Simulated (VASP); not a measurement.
# Li2Ga (Cmcm) in VASP: a series of runs, part 2 of 2

VASP 6.6.1. The steps go on from the part before.

**5. Single point, PBEsol (14.50 Å³/atom)**

This run uses another cell than the first one, of 14.50 Å³/atom.

Input file INCAR:

```
SYSTEM = Li2Ga
ALGO     = Fast           ! electronic algorithm
EDIFF    = 1E-7           ! SCF threshold, eV
ENCUT    = 520            ! plane-wave cutoff, eV
GGA      = PS             ! functional
ISIF     = 2              ! what is computed and relaxed
ISMEAR   = 0              ! smearing method
LASPH    = .True.         ! aspherical terms in the spheres
LCHARG   = .True.         ! write CHGCAR
LELF     = .True.         ! ELF
LREAL    = .False.        ! projectors in reciprocal space
LVHAR    = .True.       
LWAVE    = .False.        ! write WAVECAR
NBANDS   = 28             ! bands
NELM     = 80             ! most SCF steps
PREC     = Accurate       ! precision mode
SIGMA    = 0.1            ! smearing width, eV
```

Input file KPOINTS:

```
k-points
0
Gamma
  10 10 8
  0 0 0
```

Input file POSCAR:

```
Li2Ga
1.0
    2.2043717059     -4.6354420614      0.0000000000
    2.2043717059      4.6354420614      0.0000000000
    0.0000000000      0.0000000000      4.2579379745
Li Ga
4 2
Direct
    0.5875557383      0.4124442617      0.7500000000
    0.4124442617      0.5875557383      0.2500000000
    0.2413886733      0.7586113267      0.7500000000
    0.7586113267      0.2413886733      0.2500000000
    0.9216367773      0.0783632227      0.7500000000
    0.0783632227      0.9216367773      0.2500000000
```

Potentials or basis: VASP PAW PBE potentials, release 64 (Li_sv, Ga_d).

Run with:

```bash
$ cat potpaw_PBE.64/Li_sv/POTCAR potpaw_PBE.64/Ga_d/POTCAR > POTCAR
$ mpirun -np 1 vasp_std > vasp.out
```

OUTCAR:

```text
SYSTEM = Li2Ga
   EDIFF = 1E-7
   ENCUT = 520
   GGA = PS
   ISIF = 2
   ISMEAR = 0
   LASPH = .True.
   LREAL = .False.
   NELM = 80
   PREC = Accurate

 ion  position               nearest neighbor table
   1  0.588  0.412  0.750-   5 2.69   5 2.69
   2  0.412  0.588  0.250-   6 2.69   6 2.69
   3  0.241  0.759  0.750-   6 2.61   6 2.61
   4  0.759  0.241  0.250-   5 2.61   5 2.61
   5  0.922  0.078  0.750-   6 2.58   6 2.58   4 2.61   4 2.61   1 2.69   1 2.69
   6  0.078  0.922  0.250-   5 2.58   5 2.58   3 2.61   3 2.61   2 2.69   2 2.69

  LATTYP: Found a base centered orthorhombic cell.
 ALAT       =     4.4087434118
 B/A-ratio  =     2.1028404824
 C/A-ratio  =     0.9657940090

  Lattice vectors:

 A1 = (   2.2043717059,  -4.6354420614,   0.0000000000)
 A2 = (   2.2043717059,   4.6354420614,   0.0000000000)
 A3 = (   0.0000000000,   0.0000000000,   4.2579379745)

Analysis of symmetry for initial positions (statically):
=====================================================================
 Subroutine PRICEL returns:
[... 185 lines left out ...]
 val. band max:        3.3608143320   @ k =  -0.2000   0.1000   0.3750
 cond. band min:       3.3653572814   @ k =   0.4000  -0.0000   0.2500
 fundamental gap:      0.0045429494
 Fermi energy:         3.3611354556

 k-point     1 :       0.0000    0.0000    0.0000
  band No.  band energies     occupation
      1     -42.0180      2.00000
      2     -41.9863      2.00000
      3     -41.7638      2.00000
      4     -41.7540      2.00000
      5     -11.1602      2.00000
      6     -11.0932      2.00000
[... 733 lines left out ...]
     27      10.6342      0.00000
     28      12.6033      0.00000

 [... further k-points ...]

------------------------ aborting loop because EDIFF is reached ----------------------------------------

  FORCE on cell =-STRESS in cart. coord.  units (eV):
  Direction    XX          YY          ZZ          XY          YZ          ZX
  --------------------------------------------------------------------------------------
  -------------------------------------------------------------------------------------
  Total        0.5947497      0.5944744      0.6000369      0.0000000     -0.0000000      0.0000000
  in kB       10.9506401     10.9455717     11.0479881      0.0000000     -0.0000000      0.0000000
  external PRESSURE =      10.9814000 kB  Pullay stress =       0.0000000 kB

 VOLUME and BASIS-vectors are now :
 -----------------------------------------------------------------------------
  energy-cutoff  :      520.00
  volume of cell :       87.02
      direct lattice vectors                 reciprocal lattice vectors
     2.204371706 -4.635442061  0.000000000     0.226822000 -0.107864578  0.000000000
     2.204371706  4.635442061  0.000000000     0.226822000  0.107864578  0.000000000
     0.000000000  0.000000000  4.257937974     0.000000000  0.000000000  0.234855464

 POSITION                                       TOTAL-FORCE (eV/Angst)
 -----------------------------------------------------------------------------------
      2.20437     -0.81172      3.19345         0.000000     -0.001476      0.000000
      2.20437      0.81172      1.06448         0.000000      0.001476      0.000000
      2.20437      2.39756      3.19345         0.000000     -0.000734      0.000000
      2.20437     -2.39756      1.06448         0.000000      0.000734     -0.000000
      2.20437     -3.90895      3.19345         0.000000     -0.000964     -0.000000
      2.20437      3.90895      1.06448         0.000000      0.000964      0.000000
 -----------------------------------------------------------------------------------
    total drift:                                0.000000      0.000000      0.000000

  FREE ENERGIE OF THE ION-ELECTRON SYSTEM (eV)
  ---------------------------------------------------
  free  energy   TOTEN  =       -16.4005424235 eV

  energy  without entropy=      -16.3915687842  energy(sigma->0) =      -16.39605560
```

Run time: 19 min. Hardware: 1 thread of Intel Xeon Platinum 8259CL at 2.50GHz (Skylake/Cascade Lake), shared host; peak memory 0.43 GiB.

What came out:

| Quantity | Value |
| --- | --- |
| Free energy | -16.4005 eV |
| Band gap on the k mesh | zero (bands 19 and 20 overlap by 3.41 eV) |

Caveat: the cutoff is under 1.25 times the usual one of these potentials, so pressure, stress and relaxed cells hold a basis-set (Pulay) error; the PAW data sets were made with another functional, which shifts forces and pressure a little.

**6. The runs side by side**

| cell | further INCAR settings | gap on the mesh (eV) |
| --- | --- | --- |
| a = 4.954, b = 4.954, c = 4.149 Å, angles 90.0, 90.0, 129.2°, 6 atoms, atomic positions A | ALGO = Fast; EDIFF = 1e-06; NBANDS = 28 | none |
| a = 5.014, b = 5.014, c = 4.187 Å, angles 90.0, 90.0, 129.1°, 6 atoms, atomic positions B | ALGO = Fast; EDIFF = 1e-07; NBANDS = 28 | none |
| a = 5.074, b = 5.074, c = 4.223 Å, angles 90.0, 90.0, 129.1°, 6 atoms, atomic positions C | ALGO = Fast; EDIFF = 1e-06; NBANDS = 28 | none |
| a = 5.133, b = 5.133, c = 4.258 Å, angles 90.0, 90.0, 129.1°, 6 atoms, atomic positions D | ALGO = Fast; EDIFF = 1e-07; NBANDS = 28 | none |

Alike in all rows: task single point; level PBEsol; potentials or basis VASP PAW PBE potentials, release 64 (Li_sv, Ga_d); no spin polarisation; k mesh 10 × 10 × 8; cutoff (eV) 520; smearing gaussian 0.1 eV.

Caveats: the cutoff is under 1.25 times the usual one of these potentials, so pressure, stress and relaxed cells hold a basis-set (Pulay) error; the PAW data sets were made with another functional, which shifts forces and pressure a little.

Total energies depend on the potentials used, so only differences within one code and one set of settings carry meaning.
